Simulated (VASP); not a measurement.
# NbW under changes of volume

One of the cells (16.446 Å³/atom); the others are scaled copies at fixed shape and fractional positions:

```xyz
2
Lattice="1.6024 -2.2549 0.0000 1.6024 2.2549 0.0000 0.0000 0.0000 4.5516" Properties=species:S:1:pos:R:3 pbc="T T T"
W     1.6024    0.0000    2.2758
Nb    0.0000    0.0000    0.0000
```

The cell comes from a database or a generator and needn't be the stable form of this composition.

* Program: VASP 6.6.1
* Functional: PBEsol
* Potentials or basis: VASP PAW PBE potentials, release 64 (W_sv, Nb_sv)
* Cutoff: 520 eV
* k mesh: 8 × 8 × 6
* Occupations: fermi-dirac, width 0.05 eV
* Spin: no spin polarisation

| volume (Å³/atom) | energy over the lowest point (meV/atom) | pressure (GPa) |
| --- | --- | --- |
| 15.788 | 22.66 | 11.3 |
| 16.117 | ? | ? |
| 16.446 | 0.00 | 0.0 |
| 16.775 | 5.08 | -4.9 |
| 17.104 | 19.66 | -9.3 |

**Question.** What does the run at 16.117 Å³/atom give?

**Answer.** Energy over the lowest point 5.47 meV/atom; pressure 5.4 GPa.

Worked out: A Birch-Murnaghan fit of order 2 (a polynomial in V^(-2/3)) to the other rows has its minimum at 16.45 Å³/atom with B0 = V·E''(V) = 256 GPa at fixed shape and positions, which overstates the stiffness. It gives 5.50 meV/atom at 16.117 Å³/atom, against the run's 5.47, and -dE/dV = 5.4 GPa, against 5.4.

Energies are extrapolated to zero smearing.

Caveats: the PAW data sets were made with another functional, which shifts forces and pressure a little.

Timing: 5 timed runs behind this (PBEsol equation of state; inputs of 2 atoms) needed 26 to 28 s of wall time each (median 27 s), on one MPI rank of Intel Xeon Platinum 8488C (Sapphire Rapids). Launch command: `mpirun -np 1 vasp_std > vasp.out`. The hosts were shared, so the times are rough.
